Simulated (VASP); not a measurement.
# Sn2Pt (Fm-3m) in VASP: further runs

Sn2Pt is run at these levels: r2SCAN+D3(BJ); tasks: single point.

Program: VASP 6.6.1. These are calculated values, not measurements. Logs are shortened: lines on timing, memory, paths and dates and some standing lists are left out, and cuts for length are marked.

**1. The cell of the first run**

The structure is cubic, space group Fm-3m (No. 225). Conventional cell: a = 6.425 Å, b = 6.425 Å, c = 6.425 Å, α = 90.00°, β = 90.00°, γ = 90.00°. Within 3.7 Å of Sn (site symmetry -43m) lie 4 Pt at 2.78 Å and 6 Sn at 3.21 Å. Within 3.7 Å of Pt (site symmetry m-3m) lie 8 Sn at 2.78 Å.

**2. Single point, r2SCAN+D3(BJ)**

POSCAR reads:

```
Sn2Pt
1.0
    4.5431610000      0.0000000000      0.0000000000
    2.2715805000      3.9344928395      0.0000000000
    2.2715805000      1.3114976132      3.7094754231
Sn Pt
2 1
Direct
    0.2500000000      0.2500000000      0.2500000000
    0.7500000000      0.7500000000      0.7500000000
    0.0000000000      0.0000000000      0.0000000000
```

INCAR.step1 reads:

```
SYSTEM = Sn2Pt
ALGO     = Normal         ! electronic algorithm
EDIFF    = 1E-4           ! SCF threshold, eV
ENCUT    = 520            ! plane-wave cutoff, eV
GGA      = PE             ! functional
ISMEAR   = -1             ! smearing method
LASPH    = .True.         ! aspherical terms in the spheres
LCHARG   = .False.        ! write CHGCAR
LREAL    = .False.        ! projectors in reciprocal space
LWAVE    = .True.         ! write WAVECAR
NBANDS   = 26             ! bands
NELM     = 60             ! most SCF steps
PREC     = Accurate       ! precision mode
SIGMA    = 0.1            ! smearing width, eV
```

INCAR.step2 reads:

```
SYSTEM = Sn2Pt
ALGO     = Normal         ! electronic algorithm
EDIFF    = 1E-7           ! SCF threshold, eV
ENCUT    = 520            ! plane-wave cutoff, eV
ISIF     = 2              ! what is computed and relaxed
ISMEAR   = -1             ! smearing method
ISTART   = 1            
IVDW     = 12             ! dispersion correction
LASPH    = .True.         ! aspherical terms in the spheres
LCHARG   = .False.        ! write CHGCAR
LMIXTAU  = .True.       
LREAL    = .False.        ! projectors in reciprocal space
LWAVE    = .False.        ! write WAVECAR
METAGGA  = R2SCAN         ! meta-GGA
NBANDS   = 26             ! bands
NELM     = 60             ! most SCF steps
PREC     = Accurate       ! precision mode
SIGMA    = 0.1            ! smearing width, eV
VDW_A1   = 0.49484001   
VDW_A2   = 5.73083694   
VDW_S6   = 1.0          
VDW_S8   = 0.78981345
```

KPOINTS reads:

```
k-points
0
Gamma
  6 6 6
  0 0 0
```

Potentials or basis: VASP PAW PBE potentials, release 64 (Sn_d, Pt).

Launch:

```bash
$ cat potpaw_PBE.64/Sn_d/POTCAR potpaw_PBE.64/Pt/POTCAR > POTCAR
$ cp INCAR.step1 INCAR
$ mpirun -np 1 vasp_std > vasp.out
$ cp INCAR.step2 INCAR
$ mpirun -np 1 vasp_std > vasp.out
```

OUTCAR:

```text
SYSTEM = Sn2Pt
   EDIFF = 1E-7
   ENCUT = 520
   ISIF = 2
   ISMEAR = -1
   ISTART = 1
   IVDW = 12
   LASPH = .True.
   LREAL = .False.
   METAGGA = R2SCAN
   NELM = 60
   PREC = Accurate
 IVDW          = 12

 ion  position               nearest neighbor table
   1  0.250  0.250  0.250-   3 2.78   3 2.78   3 2.78   3 2.78   2 3.21   2 3.21   2 3.21   2 3.21
                             2 3.21   2 3.21
   2  0.750  0.750  0.750-   3 2.78   3 2.78   3 2.78   3 2.78   1 3.21   1 3.21   1 3.21   1 3.21
                             1 3.21   1 3.21
   3  0.000  0.000  0.000-   2 2.78   1 2.78   2 2.78   1 2.78   2 2.78   2 2.78   1 2.78   1 2.78

  LATTYP: Found a face centered cubic cell.
 ALAT       =     6.4249999023

  Lattice vectors:

 A1 = (   4.5431610000,   0.0000000000,   0.0000000000)
 A2 = (   2.2715805000,   3.9344928395,   0.0000000000)
 A3 = (   2.2715805000,   1.3114976132,   3.7094754231)

Analysis of symmetry for initial positions (statically):
=====================================================================
 Subroutine PRICEL returns:
 Original cell was already a primitive cell.

 Routine SETGRP: Setting up the symmetry group for a
 face centered cubic supercell.

 Subroutine GETGRP returns: Found 48 space group operations
 (whereof 48 operations were pure point group operations)
 out of a pool of 48 trial point group operations.

The static configuration has the point symmetry O_h .

Analysis of symmetry for dynamics (positions and initial velocities):
=====================================================================
 Subroutine PRICEL returns:
 Original cell was already a primitive cell.

 Routine SETGRP: Setting up the symmetry group for a
 face centered cubic supercell.

 Subroutine GETGRP returns: Found 48 space group operations
 (whereof 48 operations were pure point group operations)
 out of a pool of 48 trial point group operations.

The dynamic configuration has the point symmetry O_h .

 Subroutine INISYM returns: Found 48 space group operations
 (whereof 48 operations are pure point group operations),
 and found     1 'primitive' translations

----------------------------------------------------------------------------------------

                                     Primitive cell

  volume of cell :      66.3070

  direct lattice vectors                    reciprocal lattice vectors
     4.543161000  0.000000000  0.000000000     0.220111064 -0.127081182 -0.089859965
     2.271580500  3.934492839  0.000000000     0.000000000  0.254162364 -0.089859965
     2.271580500  1.311497613  3.709475423     0.000000000  0.000000000  0.269579896

  length of vectors
     4.543161000  4.543161000  4.543161000     0.269579896  0.269579896  0.269579896

  position of ions in fractional coordinates (direct lattice)
     0.250000000  0.250000000  0.250000000
     0.750000000  0.750000000  0.750000000
     0.000000000  0.000000000  0.000000000

  ion indices of the primitive-cell ions
   primitive index   ion index
                 1           1
                 2           2
                 3           3

----------------------------------------------------------------------------------------

 KPOINTS: k-points

Automatic generation of k-mesh.
 Grid dimensions read from file:
 generate k-points for:    6    6    6

 Generating k-lattice:

  Cartesian coordinates                     Fractional coordinates (reciprocal lattice)
     0.036685177 -0.021180197 -0.014976661     0.166666667  0.000000000  0.000000000
     0.000000000  0.042360394 -0.014976661     0.000000000  0.166666667 -0.000000000
     0.000000000  0.000000000  0.044929983     0.000000000  0.000000000  0.166666667

  Length of vectors
     0.044929983  0.044929983  0.044929983

  Shift w.r.t. Gamma in fractional coordinates (k-lattice)
     0.000000000  0.000000000  0.000000000

 Subroutine IBZKPT returns following result:
 ===========================================

 Found     16 irreducible k-points:

 Following reciprocal coordinates:
            Coordinates               Weight
  0.000000  0.000000  0.000000      1.000000
  0.166667 -0.000000  0.000000      8.000000
  0.333333  0.000000  0.000000      8.000000
  0.500000 -0.000000 -0.000000      4.000000
  0.166667  0.166667  0.000000      6.000000
  0.333333  0.166667  0.000000     24.000000
[... 8 lines left out ...]
 -0.333333  0.333333  0.166667     24.000000
 -0.333333  0.500000  0.166667     12.000000
   k-points           NKPTS =     16   k-points in BZ     NKDIM =     16   number of bands    NBANDS=     26
   number of dos      NEDOS =    301   number of ions     NIONS =      3
   total plane-waves  NPLWV =  46656
   dimension x,y,z NGX =    36 NGY =   36 NGZ =   36
   dimension x,y,z NGXF=    72 NGYF=   72 NGZF=   72
   ions per type =               2   1
   NGX,Y,Z   is equivalent  to a cutoff of  13.17, 13.17, 13.17 a.u.
   NGXF,Y,Z  is equivalent  to a cutoff of  26.35, 26.35, 26.35 a.u.
 SYSTEM =  Sn2Pt
   PREC   = accura    normal or accurate (medium, high low for compatibility)
   ISTART =      1    job   : 0-new  1-cont  2-samecut
   ICHARG =      0    charge: 1-file 2-atom 10-const
   ISPIN  =      1    spin polarized calculation?
   LNONCOLLINEAR =      F non collinear calculations
   LSORBIT =      F    spin-orbit coupling
   LASPH  =      T    aspherical Exc in radial PAW
   ENCUT  =  520.0 eV  38.22 Ry    6.18 a.u.   8.45  8.45  8.45*2*pi/ulx,y,z
   NELM   =     60;   NELMIN=  2; NELMDL=  0     # of ELM steps
   EDIFF  = 0.1E-06   stopping-criterion for ELM
   LREAL  =      F    real-space projection
   EDIFFG = 0.1E-05   stopping-criterion for IOM
   NSW    =      0    number of steps for IOM
   IBRION =     -1    ionic relax: 0-MD 1-quasi-New 2-CG
   NFREE  =      0    steps in history (QN), initial steepest desc. (CG)
   ISIF   =      2    stress and relaxation
   ISYM   =      2    0-nonsym 1-usesym 2-fastsym
   POTIM  = 0.5000    time-step for ionic-motion
   TEBEG  =    0.0;   TEEND  =   0.0 temperature during run
   PSTRESS=    0.0 pullay stress
   NELECT =      38.0000    total number of electrons
   NUPDOWN=      -1.0000    fix difference up-down
   EMIN   =  10.00;   EMAX   =-10.00  energy-range for DOS
   EFERMI =   0.00;   METHOD = LEGACY
   ISMEAR =    -1;   SIGMA  =   0.10  broadening in eV -4-tet -1-fermi 0-gaus
   EFERMI_NEDOS =   21; number of points for ismear=-14 and -15
   IALGO  =     38    algorithm
   IMIX   =      4    mixing-type and parameters
     AMIX     =   0.40;   BMIX     =  1.00
     AMIX_MAG =   1.60;   BMIX_MAG =  1.00
  volume/ion in A,a.u.               =      22.10       149.15
  Fermi-wavevector in a.u.,A,eV,Ry     =   1.359825  2.569696 25.158846  1.849123
  Thomas-Fermi vector in A             =   2.486539
   LORBIT       =      0    0 simple, 1 ext, 2 COOP (PROOUT), +10 PAW based schemes
   METAGGA = R2SCAN    functional components
   LHFCALC =     F    Hartree Fock is set to
   AEXX    =    0.0000 exact exchange contribution
   IVDW    =    12    specifies the selected vdW correction
   LEPSILON=     F    determine dielectric tensor
   LRPA    =     F    only Hartree local field effects (RPA)
 non-spin polarized calculation
  energy-cutoff  :      520.00
  volume of cell :       66.31
 maximum number of plane-waves:      1820
 NGX is ok and might be reduce to    36
   NGX = 17   NGY = 17   NGZ = 17

 number of electron      38.0000013 magnetization

 Free energy of the ion-electron system (eV)
  ---------------------------------------------------
  ext. energy  EPLUGINS =         0.00000000
  ---------------------------------------------------
  free energy    TOTEN  =      -102.27932495 eV

  energy without entropy =     -102.22505055  energy(sigma->0) =     -102.25218775

 E-fermi :   9.5538     XC(G=0): -12.0870

 val. band max:        9.5523713823   @ k =   0.1667   0.1667   0.0000
 cond. band min:       9.5971520515   @ k =   0.5000   0.3333   0.0000
 fundamental gap:      0.0447806692
 Fermi energy:         9.5538211003

 k-point     1 :       0.0000    0.0000    0.0000
  band No.  band energies     occupation
      1     -13.1436      2.00000
      2     -13.1436      2.00000
      3     -13.0363      2.00000
      4     -13.0363      2.00000
      5     -13.0363      2.00000
      6     -12.8806      2.00000
[... 18 lines left out ...]
     25      13.8448      0.00000
     26      13.8448      0.00000

 k-point     2 :       0.1667   -0.0000    0.0000
  band No.  band energies     occupation
      1     -13.1179      2.00000
      2     -13.1179      2.00000
      3     -13.0316      2.00000
      4     -13.0253      2.00000
      5     -13.0253      2.00000
      6     -12.8903      2.00000
[... 18 lines left out ...]
     25      14.6438      0.00000
     26      14.6438      0.00000

 k-point     3 :       0.3333    0.0000    0.0000
  band No.  band energies     occupation
      1     -13.0478      2.00000
      2     -13.0478      2.00000
      3     -13.0097      2.00000
      4     -12.9957      2.00000
      5     -12.9957      2.00000
      6     -12.9174      2.00000
[... 18 lines left out ...]
     25      16.5195      0.00000
     26      16.5195      0.00000

 k-point     4 :       0.5000   -0.0000   -0.0000
  band No.  band energies     occupation
      1     -12.9779      2.00000
      2     -12.9592      2.00000
      3     -12.9592      2.00000
      4     -12.9581      2.00000
      5     -12.9581      2.00000
      6     -12.9526      2.00000
[... 18 lines left out ...]
     25      17.9364      0.00000
     26      18.0661      0.00000
[... 264 lines left out ...]
      1     -13.0901      2.00000
      2     -13.0352      2.00000
      3     -12.9756      2.00000
      4     -12.9697      2.00000
      5     -12.9585      2.00000
      6     -12.9548      2.00000
[... 18 lines left out ...]
     25      17.3218      0.00000
     26      18.6295      0.00000

 k-point    15 :      -0.3333    0.3333    0.1667
  band No.  band energies     occupation
      1     -13.0407      2.00000
      2     -13.0406      2.00000
      3     -13.0123      2.00000
      4     -12.9934      2.00000
      5     -12.9544      2.00000
      6     -12.9516      2.00000
[... 18 lines left out ...]
     25      16.4675      0.00000
     26      19.6209      0.00000

 k-point    16 :      -0.3333    0.5000    0.1667
  band No.  band energies     occupation
      1     -13.0847      2.00000
      2     -13.0412      2.00000
      3     -13.0319      2.00000
      4     -12.9778      2.00000
      5     -12.9534      2.00000
      6     -12.9500      2.00000
[... 18 lines left out ...]
     25      18.3450      0.00000
     26      19.7433      0.00000

------------------------ aborting loop because EDIFF is reached ----------------------------------------

 Edisp (eV)   -0.70211

 E8    (eV) :    -0.2668

  FORCE on cell =-STRESS in cart. coord.  units (eV):
  Direction    XX          YY          ZZ          XY          YZ          ZX
  --------------------------------------------------------------------------------------
  -------------------------------------------------------------------------------------
  Total       0.44377     0.44377     0.44377    -0.00000     0.00000    -0.00000
  in kB      10.72284    10.72284    10.72284    -0.00000     0.00000    -0.00000
  external pressure =       10.72 kB  Pullay stress =        0.00 kB

 VOLUME and BASIS-vectors are now :
 -----------------------------------------------------------------------------
  energy-cutoff  :      520.00
  volume of cell :       66.31
      direct lattice vectors                 reciprocal lattice vectors
     4.543161000  0.000000000  0.000000000     0.220111064 -0.127081182 -0.089859965
     2.271580500  3.934492839  0.000000000     0.000000000  0.254162364 -0.089859965
     2.271580500  1.311497613  3.709475423     0.000000000  0.000000000  0.269579896

 POSITION                                       TOTAL-FORCE (eV/Angst)
 -----------------------------------------------------------------------------------
      2.27158      1.31150      0.92737        -0.000000     -0.000000      0.000000
      6.81474      3.93449      2.78211         0.000000      0.000000     -0.000000
      0.00000      0.00000      0.00000        -0.000000     -0.000000     -0.000000
 -----------------------------------------------------------------------------------
    total drift:                                0.000000      0.000000      0.000000

  FREE ENERGIE OF THE ION-ELECTRON SYSTEM (eV)
  ---------------------------------------------------
  free  energy   TOTEN  =      -102.9814350025 eV

  energy  without entropy=     -102.9271606016  energy(sigma->0) =     -102.95429780
```

Run time: 4 min. Hardware: 1 thread of AMD EPYC 7R13 (Zen 3), shared host; peak memory 0.2 GiB.

Results:

```yaml
Free_energy: -102.9814 eV
Pressure: 1.1 GPa
Band_gap_on_the_k_mesh: zero (band 19 reaches 12.08 eV, above the bottom of band 20 at 8.80 eV)
Dispersion_energy_per_atom: -0.234 eV
```

Caveat: three body term missing; the PAW data sets were made with another functional, which shifts forces and pressure a little; spin-orbit coupling is left out, which moves the levels of the heavy elements; pairwise dispersion overbinds metals, which lowers pressure and volume.

**3. Single point, r2SCAN+D3(BJ)**

This run uses another cell than the first one, of 22.39 Å³/atom, 1.013 times its volume.

POSCAR reads:

```
Sn2Pt
1.0
    4.5629349274      0.0000000000      0.0000000000
    2.2814674637      3.9516175630      0.0000000000
    2.2814674637      1.3172058543      3.7256207672
Sn Pt
2 1
Direct
    0.2500000000      0.2500000000      0.2500000000
    0.7500000000      0.7500000000      0.7500000000
    0.0000000000      0.0000000000      0.0000000000
```

INCAR.step1 reads:

```
SYSTEM = Sn2Pt
ALGO     = Normal         ! electronic algorithm
EDIFF    = 1E-4           ! SCF threshold, eV
ENCUT    = 520            ! plane-wave cutoff, eV
GGA      = PE             ! functional
ISMEAR   = -1             ! smearing method
LASPH    = .TRUE.         ! aspherical terms in the spheres
LCHARG   = .FALSE.        ! write CHGCAR
LREAL    = .FALSE.        ! projectors in reciprocal space
LWAVE    = .TRUE.         ! write WAVECAR
NBANDS   = 26             ! bands
NELM     = 60             ! most SCF steps
PREC     = Accurate       ! precision mode
SIGMA    = 0.1            ! smearing width, eV
```

Changes to INCAR.step2 since step 2:

```diff
@@ -8,7 +8,7 @@
 IVDW     = 12             ! dispersion correction
-LASPH    = .True.         ! aspherical terms in the spheres
-LCHARG   = .False.        ! write CHGCAR
-LMIXTAU  = .True.       
-LREAL    = .False.        ! projectors in reciprocal space
-LWAVE    = .False.        ! write WAVECAR
+LASPH    = .TRUE.         ! aspherical terms in the spheres
+LCHARG   = .FALSE.        ! write CHGCAR
+LMIXTAU  = .TRUE.       
+LREAL    = .FALSE.        ! projectors in reciprocal space
+LWAVE    = .FALSE.        ! write WAVECAR
 METAGGA  = R2SCAN         ! meta-GGA
```

KPOINTS reads:

```
k-points
0
G
  6 6 6
  0 0 0
```

Potentials or basis: VASP PAW PBE potentials, release 64 (Sn_d, Pt).

Launch:

```bash
$ cat potpaw_PBE.64/Sn_d/POTCAR potpaw_PBE.64/Pt/POTCAR > POTCAR
$ cp INCAR.step1 INCAR
$ mpirun -np 1 vasp_std > vasp.out
$ cp INCAR.step2 INCAR
$ mpirun -np 1 vasp_std > vasp.out
```

Run time: 3.6 min. Hardware: 1 thread of AMD EPYC 7R13 (Zen 3), shared host; peak memory 0.19 GiB.

It converged, with:

| Property | Result |
| --- | --- |
| Free energy | -102.9838 eV |
| Pressure | -0.3 GPa |
| Band gap on the k mesh | zero (band 19 reaches 11.86 eV, above the bottom of band 20 at 8.57 eV) |
| Dispersion energy per atom | -0.231 eV |

Levels at points of the mesh, in eV from the Fermi level:
```tsv
k point	band 16	band 17	band 18	band 19	band 20	band 21	band 22	band 23
(0.00, 0.00, 0.00)	-3.84	-2.76	2.51	2.51	2.51	2.80	2.80	2.80
(0.50, 0.00, 0.00)	-3.78	-3.78	-0.73	-0.73	0.99	1.12	2.92	2.92
(0.50, 0.50, 0.00)	-3.72	-3.71	-3.54	-3.54	-0.52	2.27	7.52	7.52
```

Caveat: three body term missing; the PAW data sets were made with another functional, which shifts forces and pressure a little; spin-orbit coupling is left out, which moves the levels of the heavy elements; pairwise dispersion overbinds metals, which lowers pressure and volume.
